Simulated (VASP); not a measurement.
# ZrTiB4 (P6/mmm) in VASP: notebook

Runs on ZrTiB4. Level: PBEsol+D3(BJ). Tasks: single point.

Everything below comes from runs of VASP 6.6.1. Logs are shortened: lines on timing, memory, paths and dates and some standing lists are left out, and cuts for length are marked.

## Step 1: The cell of the first run

The structure is hexagonal, space group P6/mmm (No. 191). Conventional cell: a = 3.002 Å, b = 3.002 Å, c = 6.465 Å, α = 90.00°, β = 90.00°, γ = 120.00°. Zr (site symmetry 6/mmm) has 12 B at 2.45 Å and 6 Zr at 3.00 Å within 3.2 Å. Ti (site symmetry 6/mmm) has 12 B at 2.30 Å within 3.0 Å. Within 2.3 Å of B (site symmetry 3m) lie 3 B at 1.73 Å and 3 Ti at 2.30 Å.

## Step 2: Single point, PBEsol+D3(BJ)

The input, INCAR:

```
SYSTEM = ZrTiB4
PREC = Accurate
ENCUT = 520
EDIFF = 1E-7
ISMEAR = 1
SIGMA = 0.15
LREAL = .False.
LASPH = .True.
NELM = 60
ALGO = Normal
ISIF = 2
LWAVE = .False.
LCHARG = .False.
GGA = PS
IVDW = 12
NBANDS = 27
```

The input, KPOINTS:

```
regular mesh
0
Gamma
  9 9 4
  0 0 0
```

The input, POSCAR:

```
ZrTiB4
1.0
    3.0022880329      0.0000000028      0.0000000000
   -1.5011440189      2.6000577046      0.0000000000
    0.0000000000      0.0000000000      6.4654277648
Zr Ti B
1 1 4
Direct
    0.0000000000      0.0000000000      0.5000000000
    0.0000000000      0.0000000000      0.0000000000
    0.3333333333      0.6666666667      0.7670897464
    0.3333333333      0.6666666667      0.2329102536
    0.6666666667      0.3333333333      0.7670897464
    0.6666666667      0.3333333333      0.2329102536
```

Potentials or basis: VASP PAW PBE potentials, release 64 (Zr_sv, Ti_sv, B).

The run is started by

```sh
$ cat potpaw_PBE.64/Zr_sv/POTCAR potpaw_PBE.64/Ti_sv/POTCAR potpaw_PBE.64/B/POTCAR > POTCAR
$ mpirun -np 1 vasp_std > vasp.out
```

OUTCAR:

```text
SYSTEM = ZrTiB4
   PREC = Accurate
   ENCUT = 520
   EDIFF = 1E-7
   ISMEAR = 1
   LREAL = .False.
   LASPH = .True.
   NELM = 60
   ISIF = 2
   GGA = PS
   IVDW = 12
 IVDW          = 12

 ion  position               nearest neighbor table
   1  0.000  0.000  0.500-   3 2.45   4 2.45   5 2.45   6 2.45   5 2.45   6 2.45   3 2.45   4 2.45
                             5 2.45   6 2.45   3 2.45   4 2.45   2 3.23   2 3.23
   2  0.000  0.000  0.000-   3 2.30   4 2.30   5 2.30   6 2.30   5 2.30   6 2.30   3 2.30   4 2.30
                             5 2.30   6 2.30   3 2.30   4 2.30   1 3.23   1 3.23
   3  0.333  0.667  0.767-   5 1.73   5 1.73   5 1.73   2 2.30   2 2.30   2 2.30   1 2.45   1 2.45
                             1 2.45
   4  0.333  0.667  0.233-   6 1.73   6 1.73   6 1.73   2 2.30   2 2.30   2 2.30   1 2.45   1 2.45
                             1 2.45
   5  0.667  0.333  0.767-   3 1.73   3 1.73   3 1.73   2 2.30   2 2.30   2 2.30   1 2.45   1 2.45
                             1 2.45
   6  0.667  0.333  0.233-   4 1.73   4 1.73   4 1.73   2 2.30   2 2.30   2 2.30   1 2.45   1 2.45
                             1 2.45

  LATTYP: Found a hexagonal cell.
 ALAT       =     3.0022880329
 C/A-ratio  =     2.1535001619

  Lattice vectors:

 A1 = (   3.0022880329,   0.0000000028,   0.0000000000)
 A2 = (  -1.5011440189,   2.6000577046,   0.0000000000)
 A3 = (   0.0000000000,   0.0000000000,   6.4654277648)

Analysis of symmetry for initial positions (statically):
=====================================================================
 Subroutine PRICEL returns:
 Original cell was already a primitive cell.

 Routine SETGRP: Setting up the symmetry group for a
 hexagonal supercell.

 Subroutine GETGRP returns: Found 24 space group operations
 (whereof 24 operations were pure point group operations)
 out of a pool of 24 trial point group operations.

The static configuration has the point symmetry D_6h.

Analysis of symmetry for dynamics (positions and initial velocities):
=====================================================================
 Subroutine PRICEL returns:
 Original cell was already a primitive cell.

 Routine SETGRP: Setting up the symmetry group for a
 hexagonal supercell.

 Subroutine GETGRP returns: Found 24 space group operations
 (whereof 24 operations were pure point group operations)
 out of a pool of 24 trial point group operations.

The dynamic configuration has the point symmetry D_6h.

[... 109 lines left out ...]
   NSW    =      0    number of steps for IOM
   IBRION =     -1    ionic relax: 0-MD 1-quasi-New 2-CG
   NFREE  =      0    steps in history (QN), initial steepest desc. (CG)
   ISIF   =      2    stress and relaxation
   ISYM   =      2    0-nonsym 1-usesym 2-fastsym
   POTIM  = 0.5000    time-step for ionic-motion
   TEBEG  =    0.0;   TEEND  =   0.0 temperature during run
   PSTRESS=    0.0 pullay stress
   NELECT =      36.0000    total number of electrons
   NUPDOWN=      -1.0000    fix difference up-down
   EMIN   =  10.00;   EMAX   =-10.00  energy-range for DOS
   EFERMI =   0.00;   METHOD = LEGACY
   ISMEAR =     1;   SIGMA  =   0.15  broadening in eV -4-tet -1-fermi 0-gaus
   EFERMI_NEDOS =   21; number of points for ismear=-14 and -15
   IALGO  =     38    algorithm
   IMIX   =      4    mixing-type and parameters
     AMIX     =   0.40;   BMIX     =  1.00
     AMIX_MAG =   1.60;   BMIX_MAG =  1.00
  volume/ion in A,a.u.               =       8.41        56.76
  Fermi-wavevector in a.u.,A,eV,Ry     =   1.462732  2.764163 29.110824  2.139585
  Thomas-Fermi vector in A             =   2.578911
   LORBIT       =      0    0 simple, 1 ext, 2 COOP (PROOUT), +10 PAW based schemes
   GGA     = PS    functional components
   LHFCALC =     F    Hartree Fock is set to
   AEXX    =    0.0000 exact exchange contribution
   IVDW    =    12    specifies the selected vdW correction
   LEPSILON=     F    determine dielectric tensor
   LRPA    =     F    only Hartree local field effects (RPA)
 non-spin polarized calculation
 Methfessel and Paxton  Order N= 1 SIGMA  =   0.15
  energy-cutoff  :      520.00
  volume of cell :       50.47
 maximum number of plane-waves:      1393
 NGX is ok and might be reduce to    24
   NGX = 11   NGY = 11   NGZ = 25

 number of electron      36.0000003 magnetization

 Free energy of the ion-electron system (eV)
  ---------------------------------------------------
  ext. energy  EPLUGINS =         0.00000000
  ---------------------------------------------------
  free energy    TOTEN  =       -51.66568019 eV

  energy without entropy =      -51.66570250  energy(sigma->0) =      -51.66568763

 E-fermi :  11.4182     XC(G=0): -13.2310

 val. band max:       11.4120850742   @ k =   0.1111   0.1111   0.5000
 cond. band min:      11.4511697378   @ k =   0.1111   0.1111   0.5000
 fundamental gap:      0.0390846636
 Fermi energy:        11.4182238420

 k-point     1 :       0.0000    0.0000    0.0000
  band No.  band energies     occupation
      1     -45.0129      2.00000
      2     -36.6107      2.00000
      3     -21.6390      2.00000
      4     -21.1689      2.00000
      5     -21.1689      2.00000
      6     -15.2523      2.00000
[... 709 lines left out ...]
     26      18.1163      0.00000
     27      19.8245      0.00000

 [... further k-points ...]

------------------------ aborting loop because EDIFF is reached ----------------------------------------

 Edisp (eV)   -2.46030

 E8    (eV) :    -1.6153

  FORCE on cell =-STRESS in cart. coord.  units (eV):
  Direction    XX          YY          ZZ          XY          YZ          ZX
  --------------------------------------------------------------------------------------
  -------------------------------------------------------------------------------------
  Total       6.45578     6.45578     6.41762    -0.00000     0.00000    -0.00000
  in kB     204.93995   204.93995   203.72873    -0.00000     0.00000    -0.00000
  external pressure =      204.54 kB  Pullay stress =        0.00 kB

 VOLUME and BASIS-vectors are now :
 -----------------------------------------------------------------------------
  energy-cutoff  :      520.00
  volume of cell :       50.47
      direct lattice vectors                 reciprocal lattice vectors
     3.002288033  0.000000003  0.000000000     0.333079301  0.192303425  0.000000000
    -1.501144019  2.600057705  0.000000000    -0.000000000  0.384606848  0.000000000
     0.000000000  0.000000000  6.465427765     0.000000000  0.000000000  0.154668807

 POSITION                                       TOTAL-FORCE (eV/Angst)
 -----------------------------------------------------------------------------------
      0.00000      0.00000      3.23271         0.000000     -0.000000      0.000000
      0.00000      0.00000      0.00000         0.000000     -0.000000      0.000000
     -0.00000      1.73337      4.95956        -0.000000      0.000000      0.006425
     -0.00000      1.73337      1.50586        -0.000000     -0.000000     -0.006425
      1.50114      0.86669      4.95956         0.000000      0.000000      0.006425
      1.50114      0.86669      1.50586         0.000000     -0.000000     -0.006425
 -----------------------------------------------------------------------------------
    total drift:                                0.000000      0.000000      0.000000

  FREE ENERGIE OF THE ION-ELECTRON SYSTEM (eV)
  ---------------------------------------------------
  free  energy   TOTEN  =       -54.1259783185 eV

  energy  without entropy=      -54.1260006266  energy(sigma->0) =      -54.12598575
```

OSZICAR:

```text
N       E                     dE             d eps       ncg     rms          rms(c)
DAV:   1     0.336404638636E+03    0.33640E+03   -0.17723E+04  1944   0.146E+03
DAV:   2    -0.270742006945E+02   -0.36348E+03   -0.35017E+03  1970   0.422E+02
DAV:   3    -0.579673108651E+02   -0.30893E+02   -0.30446E+02  3087   0.113E+02
DAV:   4    -0.595116543857E+02   -0.15443E+01   -0.15387E+01  2749   0.198E+01
DAV:   5    -0.595393290259E+02   -0.27675E-01   -0.27659E-01  2871   0.274E+00    0.353E+01
DAV:   6    -0.517885224124E+02    0.77508E+01   -0.27945E+01  2568   0.446E+01    0.130E+01
DAV:   7    -0.520737406797E+02   -0.28522E+00   -0.11370E+01  2669   0.232E+01    0.878E+00
DAV:   8    -0.516522950670E+02    0.42145E+00   -0.26688E+00  2675   0.104E+01    0.395E+00
DAV:   9    -0.516645046358E+02   -0.12210E-01   -0.14700E-01  2449   0.292E+00    0.830E-01
DAV:  10    -0.516657067547E+02   -0.12021E-02   -0.94329E-03  2867   0.706E-01    0.252E-01
DAV:  11    -0.516656902375E+02    0.16517E-04   -0.10741E-03  2396   0.249E-01    0.627E-02
DAV:  12    -0.516656862021E+02    0.40354E-05   -0.15359E-04  2497   0.115E-01    0.348E-02
DAV:  13    -0.516656801908E+02    0.60113E-05   -0.61888E-05  2462   0.692E-02    0.827E-03
DAV:  14    -0.516656804176E+02   -0.22687E-06   -0.72253E-06  2567   0.237E-02    0.243E-03
DAV:  15    -0.516656801390E+02    0.27862E-06   -0.58566E-07  2379   0.507E-03    0.849E-04
DAV:  16    -0.516656801892E+02   -0.50216E-07   -0.26202E-08  1312   0.127E-03
   1 F= -.54125978E+02 E0= -.54125986E+02  d E =0.223081E-04
```

Wall time 36 s (1 thread of Intel Xeon 6975P-C, shared host); peak memory 0.22 GiB.

Results:

```
Free energy                : -54.1260 eV
Pressure                   : 20.5 GPa
Largest force              : 0.006 eV/Å
Band gap on the k mesh     : zero (band 18 reaches 11.84 eV, above the bottom of band 19 at 11.31 eV)
Dispersion energy per atom : -0.410 eV
```

Forces on the atoms (eV/Å):
```
Zr   0.000  0.000  0.000
Ti   0.000  0.000  0.000
B    0.000  0.000  0.006
B    0.000  0.000 -0.006
B    0.000  0.000  0.006
B    0.000  0.000 -0.006
```

Stress tensor (GPa, compression positive):
```
20.49  0.00  0.00
 0.00 20.49  0.00
 0.00  0.00 20.37
```

Levels at points of the mesh, in eV from the Fermi level:
| k point | band 15 | band 16 | band 17 | band 18 | band 19 | band 20 | band 21 | band 22 |
| --- | --- | --- | --- | --- | --- | --- | --- | --- |
| (0.00, 0.00, 0.00) | -2.02 | -0.76 | -0.76 | -0.11 | -0.11 | 0.73 | 0.73 | 2.18 |
| (0.00, 0.00, 0.50) | -1.97 | -1.97 | 0.25 | 0.43 | 0.43 | 0.59 | 1.77 | 1.77 |

Caveat: the PAW data sets were made with another functional, which shifts forces and pressure a little; pairwise dispersion overbinds metals, which lowers pressure and volume.

(Continued in part 2 of 2.)
